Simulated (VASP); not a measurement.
# CdCu2GeSe4 (I-42m) in VASP: single point with PBEsol

Aim: the single point of CdCu2GeSe4 with PBEsol.

Everything below comes from runs of VASP 6.6.1. Logs are shortened: lines on timing, memory, paths and dates and some standing lists are left out, and cuts for length are marked.

**What was measured.**

“Specific features of band structure and optical anisotropy of Cu2CdGeSe4 quaternary compounds”, 2013, arxiv:1311.6753 reports, for a bulk crystal of CdCu2GeSe4 at 300 K: band gap 1.2 eV (direct).

The results are compared with them further down.

### 1 The cell of the first run

It takes space group I-42m (No. 121, tetragonal). The conventional cell has a = 5.730 Å, b = 5.730 Å, c = 11.023 Å, α = 90.00°, β = 90.00°, γ = 90.00°. Cd (site symmetry -42m) has 4 Se at 2.64 Å within 3.5 Å. Within 3.1 Å of Cu (site symmetry -4) lie 4 Se at 2.38 Å. Ge (site symmetry -42m) has 4 Se at 2.42 Å within 3.2 Å. Within 3.1 Å of Se (site symmetry m) lie 2 Cu at 2.38 Å and 1 Ge at 2.42 Å and 1 Cd at 2.64 Å.

### 2 Single point, PBEsol

The input, INCAR:

```
SYSTEM = CdCu2GeSe4
PREC = Accurate
ENCUT = 600
EDIFF = 1E-6
ISMEAR = 0
SIGMA = 0.1
LREAL = .FALSE.
LASPH = .TRUE.
NELM = 120
ALGO = Normal
ISIF = 2
LWAVE = .FALSE.
LCHARG = .FALSE.
GGA = PS
NBANDS = 46
GGA_COMPAT = .FALSE.
```

The input, KPOINTS:

```
regular mesh
0
G
  10 10 10
  0 0 0
```

The input, POSCAR:

```
CdCu2GeSe4
1.0
   -2.8650906932      2.8650906932      5.5112616782
    2.8650906932     -2.8650906932      5.5112616782
    2.8650906932      2.8650906932     -5.5112616782
Cd Cu Ge Se
1 2 1 4
Direct
    0.0000000000      0.0000000000      0.0000000000
    0.2500000000      0.7500000000      0.5000000000
    0.7500000000      0.2500000000      0.5000000000
    0.5000000000      0.5000000000      0.0000000000
    0.4042109093      0.4042109093      0.5343978221
    0.5957890907      0.1301869127      0.0000000000
    0.8698130873      0.8698130873      0.4656021779
    0.1301869127      0.5957890907      0.0000000000
```

Potentials or basis: VASP PAW PBE potentials, release 64 (Cd, Cu, Ge_d, Se).

On the command line:

```
$ cat potpaw_PBE.64/Cd/POTCAR potpaw_PBE.64/Cu/POTCAR potpaw_PBE.64/Ge_d/POTCAR potpaw_PBE.64/Se/POTCAR > POTCAR
$ mpirun -np 1 vasp_std > vasp.out
```

OUTCAR:

```text
SYSTEM = CdCu2GeSe4
   PREC = Accurate
   ENCUT = 600
   EDIFF = 1E-6
   ISMEAR = 0
   LREAL = .FALSE.
   LASPH = .TRUE.
   NELM = 120
   ISIF = 2
   GGA = PS

 ion  position               nearest neighbor table
   1  0.000  0.000  0.000-   6 2.64   8 2.64   5 2.64   7 2.64
   2  0.250  0.750  0.500-   7 2.38   6 2.38   8 2.38   5 2.38
   3  0.750  0.250  0.500-   7 2.38   8 2.38   6 2.38   5 2.38
   4  0.500  0.500  0.000-   5 2.42   6 2.42   8 2.42   7 2.42
   5  0.404  0.404  0.534-   2 2.38   3 2.38   4 2.42   1 2.64
   6  0.596  0.130  0.000-   3 2.38   2 2.38   4 2.42   1 2.64
   7  0.870  0.870  0.466-   2 2.38   3 2.38   4 2.42   1 2.64
   8  0.130  0.596  0.000-   2 2.38   3 2.38   4 2.42   1 2.64

  LATTYP: Found a body centered tetragonal cell.
 ALAT       =     5.7301813864
 C/A-ratio  =     1.9235906533

  Lattice vectors:

 A1 = (  -2.8650906932,   2.8650906932,   5.5112616782)
 A2 = (   2.8650906932,  -2.8650906932,   5.5112616782)
 A3 = (   2.8650906932,   2.8650906932,  -5.5112616782)

Analysis of symmetry for initial positions (statically):
=====================================================================
 Subroutine PRICEL returns:
 Original cell was already a primitive cell.

 Routine SETGRP: Setting up the symmetry group for a
 body centered tetragonal supercell.

 Subroutine GETGRP returns: Found  8 space group operations
 (whereof  8 operations were pure point group operations)
 out of a pool of 16 trial point group operations.

The static configuration has the point symmetry D_2d.

Analysis of symmetry for dynamics (positions and initial velocities):
=====================================================================
 Subroutine PRICEL returns:
 Original cell was already a primitive cell.

 Routine SETGRP: Setting up the symmetry group for a
 body centered tetragonal supercell.

 Subroutine GETGRP returns: Found  8 space group operations
 (whereof  8 operations were pure point group operations)
 out of a pool of 16 trial point group operations.

The dynamic configuration has the point symmetry D_2d.

 Subroutine INISYM returns: Found  8 space group operations
 (whereof  8 operations are pure point group operations),
 and found     1 'primitive' translations

----------------------------------------------------------------------------------------

                                     Primitive cell

  volume of cell :     180.9622

  direct lattice vectors                    reciprocal lattice vectors
    -2.865090693  2.865090693  5.511261678     0.000000000  0.174514545  0.090723328
     2.865090693 -2.865090693  5.511261678     0.174514545  0.000000000  0.090723328
     2.865090693  2.865090693 -5.511261678     0.174514545  0.174514545  0.000000000

  length of vectors
     6.840430882  6.840430882  6.840430882     0.196687694  0.196687694  0.246800837

  position of ions in fractional coordinates (direct lattice)
     0.000000000  0.000000000  0.000000000
     0.250000000  0.750000000  0.500000000
     0.750000000  0.250000000  0.500000000
     0.500000000  0.500000000  0.000000000
     0.404210909  0.404210909  0.534397822
     0.595789091  0.130186913  0.000000000
     0.869813087  0.869813087  0.465602178
     0.130186913  0.595789091  0.000000000

  ion indices of the primitive-cell ions
   primitive index   ion index
                 1           1
                 2           2
                 3           3
                 4           4
                 5           5
                 6           6
                 7           7
                 8           8

----------------------------------------------------------------------------------------

 KPOINTS: regular mesh

Automatic generation of k-mesh.
 Grid dimensions read from file:
 generate k-points for:   10   10   10

 Generating k-lattice:

  Cartesian coordinates                     Fractional coordinates (reciprocal lattice)
     0.000000000  0.017451455  0.009072333     0.100000000  0.000000000 -0.000000000
     0.017451455  0.000000000  0.009072333     0.000000000  0.100000000 -0.000000000
     0.017451455  0.017451455  0.000000000     0.000000000  0.000000000  0.100000000

  Length of vectors
     0.019668769  0.019668769  0.024680084

  Shift w.r.t. Gamma in fractional coordinates (k-lattice)
     0.000000000  0.000000000  0.000000000

 Subroutine IBZKPT returns following result:
 ===========================================

 Found    102 irreducible k-points:

 Following reciprocal coordinates:
            Coordinates               Weight
  0.000000  0.000000  0.000000      1.000000
  0.100000  0.000000 -0.000000      8.000000
  0.200000  0.000000 -0.000000      8.000000
  0.300000  0.000000  0.000000      8.000000
  0.400000 -0.000000  0.000000      8.000000
  0.500000  0.000000  0.000000      4.000000
[... 16 lines left out ...]
  0.300000  0.300000  0.000000      8.000000
  0.400000  0.300000  0.000000     16.000000
 [... further k-points ...]
   k-points           NKPTS =    102   k-points in BZ     NKDIM =    102   number of bands    NBANDS=     46
   number of dos      NEDOS =    301   number of ions     NIONS =      8
   total plane-waves  NPLWV = 175616
   dimension x,y,z NGX =    56 NGY =   56 NGZ =   56
   dimension x,y,z NGXF=   112 NGYF=  112 NGZF=  112
   ions per type =               1   2   1   4
   NGX,Y,Z   is equivalent  to a cutoff of  13.61, 13.61, 13.61 a.u.
   NGXF,Y,Z  is equivalent  to a cutoff of  27.22, 27.22, 27.22 a.u.
 SYSTEM =  CdCu2GeSe4
   PREC   = accura    normal or accurate (medium, high low for compatibility)
   ISTART =      0    job   : 0-new  1-cont  2-samecut
   ICHARG =      2    charge: 1-file 2-atom 10-const
   ISPIN  =      1    spin polarized calculation?
   LNONCOLLINEAR =      F non collinear calculations
   LSORBIT =      F    spin-orbit coupling
   LASPH  =      T    aspherical Exc in radial PAW
   ENCUT  =  600.0 eV  44.10 Ry    6.64 a.u.  13.66 13.66 13.66*2*pi/ulx,y,z
   NELM   =    120;   NELMIN=  2; NELMDL= -5     # of ELM steps
   EDIFF  = 0.1E-05   stopping-criterion for ELM
   LREAL  =      F    real-space projection
   EDIFFG = 0.1E-04   stopping-criterion for IOM
   NSW    =      0    number of steps for IOM
   IBRION =     -1    ionic relax: 0-MD 1-quasi-New 2-CG
   NFREE  =      0    steps in history (QN), initial steepest desc. (CG)
   ISIF   =      2    stress and relaxation
   ISYM   =      2    0-nonsym 1-usesym 2-fastsym
   POTIM  = 0.5000    time-step for ionic-motion
   TEBEG  =    0.0;   TEEND  =   0.0 temperature during run
   PSTRESS=    0.0 pullay stress
   NELECT =      72.0000    total number of electrons
   NUPDOWN=      -1.0000    fix difference up-down
   EMIN   =  10.00;   EMAX   =-10.00  energy-range for DOS
   EFERMI =   0.00;   METHOD = LEGACY
   ISMEAR =     0;   SIGMA  =   0.10  broadening in eV -4-tet -1-fermi 0-gaus
   EFERMI_NEDOS =   21; number of points for ismear=-14 and -15
   IALGO  =     38    algorithm
   IMIX   =      4    mixing-type and parameters
     AMIX     =   0.40;   BMIX     =  1.00
     AMIX_MAG =   1.60;   BMIX_MAG =  1.00
  volume/ion in A,a.u.               =      22.62       152.65
  Fermi-wavevector in a.u.,A,eV,Ry     =   1.204083  2.275387 19.725941  1.449816
  Thomas-Fermi vector in A             =   2.339818
   LORBIT       =      0    0 simple, 1 ext, 2 COOP (PROOUT), +10 PAW based schemes
   GGA     = PS    functional components
   LHFCALC =     F    Hartree Fock is set to
   AEXX    =    0.0000 exact exchange contribution
   IVDW    =     0    specifies the selected vdW correction
   LEPSILON=     F    determine dielectric tensor
   LRPA    =     F    only Hartree local field effects (RPA)
 non-spin polarized calculation
 Gauss-broadening in eV      SIGMA  =   0.10
  energy-cutoff  :      600.00
  volume of cell :      180.96
 maximum number of plane-waves:      6078
   NGX = 27   NGY = 27   NGZ = 27

 number of electron      71.9999991 magnetization

 Free energy of the ion-electron system (eV)
  ---------------------------------------------------
  ext. energy  EPLUGINS =         0.00000000
  ---------------------------------------------------
  free energy    TOTEN  =       -32.69996939 eV

  energy without entropy =      -32.69966546  energy(sigma->0) =      -32.69981742

 E-fermi :   3.5845     XC(G=0):  -9.7810

 val. band max:        3.5073877092   @ k =   0.0000   0.0000   0.0000
 cond. band min:       3.7856026324   @ k =   0.5000   0.5000   0.0000
 fundamental gap:      0.2782149232
 Fermi energy:         3.5845100032

 k-point     1 :       0.0000    0.0000    0.0000
  band No.  band energies     occupation
      1     -21.9041      2.00000
      2     -21.9041      2.00000
      3     -21.8976      2.00000
      4     -21.8744      2.00000
      5     -21.8730      2.00000
      6     -11.1473      2.00000
[... 38 lines left out ...]
     45       8.3112      0.00000
     46      10.2337      0.00000

 k-point     2 :       0.1000    0.0000   -0.0000
  band No.  band energies     occupation
      1     -21.9041      2.00000
      2     -21.9041      2.00000
      3     -21.8976      2.00000
      4     -21.8744      2.00000
      5     -21.8730      2.00000
      6     -11.1205      2.00000
[... 38 lines left out ...]
     45       8.3335      0.00000
     46       9.7841      0.00000

 k-point     3 :       0.2000    0.0000   -0.0000
  band No.  band energies     occupation
      1     -21.9041      2.00000
      2     -21.9041      2.00000
      3     -21.8976      2.00000
      4     -21.8744      2.00000
      5     -21.8730      2.00000
      6     -11.0435      2.00000
[... 1018 lines left out ...]
     45       9.0806      0.00000
     46       9.1654      0.00000

 k-point    24 :       0.4000    0.3000    0.0000
  band No.  band energies     occupation
      1     -21.9042      2.00000
      2     -21.9041      2.00000
      3     -21.8976      2.00000
      4     -21.8743      2.00000
      5     -21.8730      2.00000
      6     -10.6543      2.00000
[... 38 lines left out ...]
     45       8.9120      0.00000
     46       9.1851      0.00000

 [... further k-points ...]

------------------------ aborting loop because EDIFF is reached ----------------------------------------

  FORCE on cell =-STRESS in cart. coord.  units (eV):
  Direction    XX          YY          ZZ          XY          YZ          ZX
  --------------------------------------------------------------------------------------
  -------------------------------------------------------------------------------------
  Total        0.2875454      0.2875454      0.2518057      0.0000000     -0.0000000      0.0000000
  in kB        2.5458293      2.5458293      2.2294021      0.0000000     -0.0000000      0.0000000
  external PRESSURE =       2.4403536 kB  Pullay stress =       0.0000000 kB

 VOLUME and BASIS-vectors are now :
 -----------------------------------------------------------------------------
  energy-cutoff  :      600.00
  volume of cell :      180.96
      direct lattice vectors                 reciprocal lattice vectors
    -2.865090693  2.865090693  5.511261678     0.000000000  0.174514545  0.090723328
     2.865090693 -2.865090693  5.511261678     0.174514545  0.000000000  0.090723328
     2.865090693  2.865090693 -5.511261678     0.174514545  0.174514545  0.000000000

 POSITION                                       TOTAL-FORCE (eV/Angst)
 -----------------------------------------------------------------------------------
      0.00000      0.00000      0.00000        -0.000000     -0.000000     -0.000000
      2.86509     -0.00000      2.75563         0.000000     -0.000000      0.000000
     -0.00000      2.86509      2.75563         0.000000     -0.000000      0.000000
      0.00000      0.00000      5.51126        -0.000000     -0.000000      0.000000
      1.53110      1.53110      1.51022         0.019274      0.019274     -0.003442
     -1.33399      1.33399      4.00104         0.019274     -0.019274      0.003442
      1.33399      1.33399      7.02148        -0.019274     -0.019274     -0.003442
      1.33399     -1.33399      4.00104        -0.019274      0.019274      0.003442
 -----------------------------------------------------------------------------------
    total drift:                               -0.000003     -0.000003     -0.000003

  FREE ENERGIE OF THE ION-ELECTRON SYSTEM (eV)
  ---------------------------------------------------
  free  energy   TOTEN  =       -32.6999693917 eV

  energy  without entropy=      -32.6996654582  energy(sigma->0) =      -32.69981742
```

Wall time 46 min (1 thread of Intel Xeon 8259CL, shared host); peak memory 1.2 GiB.

Results:

| Item | Value |
| --- | --- |
| Free energy | -32.7000 eV |
| Pressure | 0.2 GPa |
| Largest force | 0.027 eV/Å |
| Band gap on the k mesh | 0.02 eV |

Forces on the atoms (eV/Å):
```
Cd   0.000  0.000  0.000
Cu   0.000  0.000  0.000
Cu   0.000  0.000  0.000
Ge   0.000  0.000  0.000
Se   0.019  0.019 -0.003
Se   0.019 -0.019  0.003
Se  -0.019 -0.019 -0.003
Se  -0.019  0.019  0.003
```

Levels at points of the mesh, in eV from the valence-band top:
| k point | band 34 | band 35 | band 36 | band 37 | band 38 | band 39 |
| --- | --- | --- | --- | --- | --- | --- |
| (0.00, 0.00, 0.00) | -0.20 | 0.00 | 0.00 | 0.02 | 1.71 | 2.84 |
| (0.50, 0.00, 0.00) | -1.18 | -0.86 | -0.79 | 1.39 | 2.77 | 3.00 |
| (0.50, 0.50, 0.00) | -0.63 | -0.46 | -0.33 | 0.29 | 2.03 | 2.25 |
| (0.50, 0.50, 0.50) | -1.35 | -0.78 | -0.78 | 1.21 | 1.91 | 1.91 |

Caveat: the smearing spreads over this small gap; semilocal functionals underestimate gaps, and a narrow one can read as zero; the PAW data sets were made with another functional, which shifts forces and pressure a little.

### 3 How close it comes

Step 2. Against the measured gap of CdCu2GeSe4, 1.2 eV (direct; 300 K; “Specific features of band structure and optical anisotropy of Cu2CdGeSe4 quaternary compounds”, 2013, arxiv:1311.6753), the calculated 0.02 eV is off by -1.18 eV. So large a miss can be the level of theory's own, or it may mean another phase, state or a wrong row. Spin-orbit coupling on Cd, Ge, Se is left out. The value is that of PBEsol on a finite k mesh, which can miss the band edges, without temperature or zero-point motion. Semilocal functionals fall short of measured gaps as a rule.

The gap in the log of VASP goes by the Fermi energy; the results here count the filled bands.